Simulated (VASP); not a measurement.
# Ti2AlC (P6_3/mmc) in VASP: notebook

The runs below take Ti2AlC through single point, with PBEsol.

All numbers are computed with VASP 6.6.1; they aren't measurements. Logs are shortened: lines on timing, memory, paths and dates and some standing lists are left out, and cuts for length are marked.

## Step 1: The cell of the first run

Symmetry: P6_3/mmc, No. 194, hexagonal system. The conventional cell has a = 3.038 Å, b = 3.038 Å, c = 14.182 Å, α = 90.00°, β = 90.00°, γ = 120.00°. Ti (site symmetry 3m) has 3 C at 2.11 Å within 2.8 Å. Within 4.0 Å of Al (site symmetry -6m2) lie 6 Ti at 2.94 Å and 6 Al at 3.04 Å and 6 C at 3.96 Å. C (site symmetry -3m) has 6 Ti at 2.11 Å within 2.8 Å.

## Step 2: Single point, PBEsol (strain +0.000 along x and y, +0.040 along z)

File INCAR:

```
SYSTEM = Ti2AlC
PREC     = Accurate       ! precision mode
ENCUT    = 520            ! plane-wave cutoff, eV
EDIFF    = 1E-6           ! SCF threshold, eV
ISMEAR   = 0              ! smearing method
SIGMA    = 0.15           ! smearing width, eV
LREAL    = .False.        ! projectors in reciprocal space
LASPH    = .True.         ! aspherical terms in the spheres
NELM     = 80             ! most SCF steps
ALGO     = Normal         ! electronic algorithm
ISIF     = 2              ! what is computed and relaxed
LWAVE    = .False.        ! write WAVECAR
LCHARG   = .False.        ! write CHGCAR
GGA      = PS             ! functional
NBANDS   = 41             ! bands
```

File KPOINTS:

```
regular mesh
0
Gamma
  18 18 4
  0 0 0
```

File POSCAR:

```
Ti2AlC
1.0
    3.0379095059      0.0000000000      0.0000000000
   -1.5189547529      2.6309068065      0.0000000000
    0.0000000000      0.0000000000     14.1819623896
Ti Al C
4 2 2
Direct
    0.3333333333      0.6666666667      0.0832777519
    0.6666666667      0.3333333333      0.5832777519
    0.6666666667      0.3333333333      0.9167222481
    0.3333333333      0.6666666667      0.4167222481
    0.3333333333      0.6666666667      0.7500000000
    0.6666666667      0.3333333333      0.2500000000
    0.0000000000      0.0000000000      0.0000000000
    0.0000000000      0.0000000000      0.5000000000
```

Potentials or basis: VASP PAW PBE potentials, release 64 (Ti_sv, Al, C).

The run is started by

```console
$ cat potpaw_PBE.64/Ti_sv/POTCAR potpaw_PBE.64/Al/POTCAR potpaw_PBE.64/C/POTCAR > POTCAR
$ mpirun -np 1 vasp_std > vasp.out
```

OUTCAR:

```text
SYSTEM = Ti2AlC
   PREC = Accurate
   ENCUT = 520
   EDIFF = 1E-6
   ISMEAR = 0
   LREAL = .False.
   LASPH = .True.
   NELM = 80
   ISIF = 2
   GGA = PS

 ion  position               nearest neighbor table
   1  0.333  0.667  0.083-   7 2.11   7 2.11   7 2.11   6 2.94   6 2.94   6 2.94
   2  0.667  0.333  0.583-   8 2.11   8 2.11   8 2.11   5 2.94   5 2.94   5 2.94
   3  0.667  0.333  0.917-   7 2.11   7 2.11   7 2.11   5 2.94   5 2.94   5 2.94
   4  0.333  0.667  0.417-   8 2.11   8 2.11   8 2.11   6 2.94   6 2.94   6 2.94
   5  0.333  0.667  0.750-   2 2.94   3 2.94   2 2.94   3 2.94   2 2.94   3 2.94
   6  0.667  0.333  0.250-   1 2.94   4 2.94   1 2.94   4 2.94   1 2.94   4 2.94
   7  0.000  0.000  0.000-   1 2.11   3 2.11   1 2.11   3 2.11   3 2.11   1 2.11
   8  0.000  0.000  0.500-   2 2.11   4 2.11   4 2.11   2 2.11   2 2.11   4 2.11

  LATTYP: Found a hexagonal cell.
 ALAT       =     3.0379095059
 C/A-ratio  =     4.6683294424

  Lattice vectors:

 A1 = (   3.0379095059,   0.0000000000,   0.0000000000)
 A2 = (  -1.5189547529,   2.6309068065,   0.0000000000)
 A3 = (   0.0000000000,   0.0000000000,  14.1819623896)

Analysis of symmetry for initial positions (statically):
=====================================================================
 Subroutine PRICEL returns:
 Original cell was already a primitive cell.

 Routine SETGRP: Setting up the symmetry group for a
 hexagonal supercell.

 Subroutine GETGRP returns: Found 24 space group operations
 (whereof 12 operations were pure point group operations)
 out of a pool of 24 trial point group operations.

The static configuration has the point symmetry D_3d.
 The point group associated with its full space group is D_6h.

Analysis of symmetry for dynamics (positions and initial velocities):
=====================================================================
 Subroutine PRICEL returns:
 Original cell was already a primitive cell.

 Routine SETGRP: Setting up the symmetry group for a
 hexagonal supercell.

 Subroutine GETGRP returns: Found 24 space group operations
 (whereof 12 operations were pure point group operations)
 out of a pool of 24 trial point group operations.

The dynamic configuration has the point symmetry D_3d.
 The point group associated with its full space group is D_6h.

 Subroutine INISYM returns: Found 24 space group operations
 (whereof 12 operations are pure point group operations),
 and found     1 'primitive' translations

----------------------------------------------------------------------------------------
[... 113 lines left out ...]
   POTIM  = 0.5000    time-step for ionic-motion
   TEBEG  =    0.0;   TEEND  =   0.0 temperature during run
   PSTRESS=    0.0 pullay stress
   NELECT =      62.0000    total number of electrons
   NUPDOWN=      -1.0000    fix difference up-down
   EMIN   =  10.00;   EMAX   =-10.00  energy-range for DOS
   EFERMI =   0.00;   METHOD = LEGACY
   ISMEAR =     0;   SIGMA  =   0.15  broadening in eV -4-tet -1-fermi 0-gaus
   EFERMI_NEDOS =   21; number of points for ismear=-14 and -15
   IALGO  =     38    algorithm
   IMIX   =      4    mixing-type and parameters
     AMIX     =   0.40;   BMIX     =  1.00
     AMIX_MAG =   1.60;   BMIX_MAG =  1.00
  volume/ion in A,a.u.               =      14.17        95.61
  Fermi-wavevector in a.u.,A,eV,Ry     =   1.338854  2.530067 24.388848  1.792530
  Thomas-Fermi vector in A             =   2.467292
   LORBIT       =      0    0 simple, 1 ext, 2 COOP (PROOUT), +10 PAW based schemes
   GGA     = PS    functional components
   LHFCALC =     F    Hartree Fock is set to
   AEXX    =    0.0000 exact exchange contribution
   IVDW    =     0    specifies the selected vdW correction
   LEPSILON=     F    determine dielectric tensor
   LRPA    =     F    only Hartree local field effects (RPA)
 non-spin polarized calculation
 Gauss-broadening in eV      SIGMA  =   0.15
  energy-cutoff  :      520.00
  volume of cell :      113.35
 maximum number of plane-waves:      3086
 NGX is ok and might be reduce to    24
   NGX = 11   NGY = 11   NGZ = 53

 number of electron      61.9999979 magnetization

 Free energy of the ion-electron system (eV)
  ---------------------------------------------------
  ext. energy  EPLUGINS =         0.00000000
  ---------------------------------------------------
  free energy    TOTEN  =       -66.72154109 eV

  energy without entropy =      -66.68537843  energy(sigma->0) =      -66.70345976

 E-fermi :   7.7756     XC(G=0): -11.4144

 val. band max:        7.7631360692   @ k =   0.1667   0.0556   0.0000
 cond. band min:       7.8087735646   @ k =   0.2778   0.0556   0.2500
 fundamental gap:      0.0456374954
 Fermi energy:         7.7755617399

 k-point     1 :       0.0000    0.0000    0.0000
  band No.  band energies     occupation
      1     -48.6207      2.00000
      2     -48.6207      2.00000
      3     -48.5600      2.00000
      4     -48.5600      2.00000
      5     -25.2357      2.00000
      6     -25.2342      2.00000
[... 1045 lines left out ...]
     40      10.9028      0.00000
     41      11.0420      0.00000

 [... further k-points ...]

------------------------ aborting loop because EDIFF is reached ----------------------------------------

  FORCE on cell =-STRESS in cart. coord.  units (eV):
  Direction    XX          YY          ZZ          XY          YZ          ZX
  --------------------------------------------------------------------------------------
  -------------------------------------------------------------------------------------
  Total       -2.2381969     -2.2381969     -8.6390596     -0.0000000      0.0000000      0.0000000
  in kB      -31.6367778    -31.6367778   -122.1125848     -0.0000000      0.0000000      0.0000000
  external PRESSURE =     -61.7953801 kB  Pullay stress =       0.0000000 kB

 VOLUME and BASIS-vectors are now :
 -----------------------------------------------------------------------------
  energy-cutoff  :      520.00
  volume of cell :      113.35
      direct lattice vectors                 reciprocal lattice vectors
     3.037909506  0.000000000  0.000000000     0.329173729  0.190048541  0.000000000
    -1.518954753  2.630906807  0.000000000     0.000000000  0.380097082  0.000000000
     0.000000000  0.000000000 14.181962390     0.000000000  0.000000000  0.070512104

 POSITION                                       TOTAL-FORCE (eV/Angst)
 -----------------------------------------------------------------------------------
     -0.00000      1.75394      1.18104        -0.000000     -0.000000     -0.546955
      1.51895      0.87697      8.27202         0.000000      0.000000     -0.546955
      1.51895      0.87697     13.00092         0.000000      0.000000      0.546955
     -0.00000      1.75394      5.90994        -0.000000     -0.000000      0.546955
     -0.00000      1.75394     10.63647        -0.000000      0.000000      0.000000
      1.51895      0.87697      3.54549         0.000000     -0.000000      0.000000
      0.00000      0.00000      0.00000        -0.000000     -0.000000      0.000000
      0.00000      0.00000      7.09098        -0.000000     -0.000000      0.000000
 -----------------------------------------------------------------------------------
    total drift:                               -0.000000      0.000000     -0.000000

  FREE ENERGIE OF THE ION-ELECTRON SYSTEM (eV)
  ---------------------------------------------------
  free  energy   TOTEN  =       -66.7215410931 eV

  energy  without entropy=      -66.6853784314  energy(sigma->0) =      -66.70345976
```

OSZICAR:

```text
N       E                     dE             d eps       ncg     rms          rms(c)
DAV:   1     0.779018613781E+03    0.77902E+03   -0.30096E+04  9102   0.173E+03
DAV:   2     0.366527435317E+02   -0.74237E+03   -0.71912E+03  9151   0.535E+02
DAV:   3    -0.711781096897E+02   -0.10783E+03   -0.10433E+03 14028   0.172E+02
DAV:   4    -0.821542252310E+02   -0.10976E+02   -0.10925E+02 13428   0.524E+01
DAV:   5    -0.828274316440E+02   -0.67321E+00   -0.67280E+00 14146   0.117E+01    0.305E+01
DAV:   6    -0.668135223771E+02    0.16014E+02   -0.11979E+02 12638   0.662E+01    0.801E+00
DAV:   7    -0.667648016707E+02    0.48721E-01   -0.13389E+01 13516   0.195E+01    0.544E+00
DAV:   8    -0.667220955109E+02    0.42706E-01   -0.81202E-01 13474   0.486E+00    0.190E+00
DAV:   9    -0.667174201616E+02    0.46753E-02   -0.22183E-01 13381   0.256E+00    0.849E-01
DAV:  10    -0.667209596784E+02   -0.35395E-02   -0.24334E-02 12636   0.109E+00    0.359E-01
DAV:  11    -0.667214875541E+02   -0.52788E-03   -0.81180E-03 12980   0.520E-01    0.521E-02
DAV:  12    -0.667215588841E+02   -0.71330E-04   -0.99930E-04 13954   0.205E-01    0.296E-02
DAV:  13    -0.667215414455E+02    0.17439E-04   -0.15502E-04 13551   0.689E-02    0.474E-03
DAV:  14    -0.667215410931E+02    0.35240E-06   -0.99648E-06 11860   0.211E-02
   1 F= -.66721541E+02 E0= -.66703460E+02  d E =-.361627E-01
```

Wall time 7.8 min (1 thread of AMD EPYC 7R13 (Zen 3), shared host); peak memory 0.5 GiB.

What came out:

```
Free energy            : -66.7215 eV
Pressure               : -6.2 GPa
Largest force          : 0.547 eV/Å
Band gap on the k mesh : zero (bands 31 and 32 overlap by 1.81 eV)
```

Forces on the atoms (eV/Å):
```
Ti   0.000  0.000 -0.547
Ti   0.000  0.000 -0.547
Ti   0.000  0.000  0.547
Ti   0.000  0.000  0.547
Al   0.000  0.000  0.000
Al   0.000  0.000  0.000
C    0.000  0.000  0.000
C    0.000  0.000  0.000
```

Levels at points of the mesh, in eV from the Fermi level:
```csv
k point,band 28,band 29,band 30,band 31,band 32,band 33,band 34,band 35,band 36,band 37
"(0.00, 0.00, 0.00)",-1.63,0.09,0.41,0.92,0.92,0.93,0.93,1.80,1.80,1.84
"(0.50, 0.00, 0.00)",-2.21,-1.35,-1.29,-0.71,-0.70,1.48,1.98,2.21,2.38,2.70
"(0.00, 0.00, 0.50)",-2.06,0.28,0.28,0.92,0.92,0.92,0.92,1.82,1.82,1.82
"(0.50, 0.00, 0.50)",-2.27,-1.31,-1.31,-0.71,-0.71,1.74,1.74,2.29,2.29,2.81
```

Caveat: the cell differs from its parent crystal (strain +0.000 along x and y, +0.040 along z); the stress differs along the axes, from -12 to -3 GPa; the PAW data sets were made with another functional, which shifts forces and pressure a little.

(Continued in part 2 of 2.)

The gap in the log of VASP goes by the Fermi energy; the results here count the filled bands.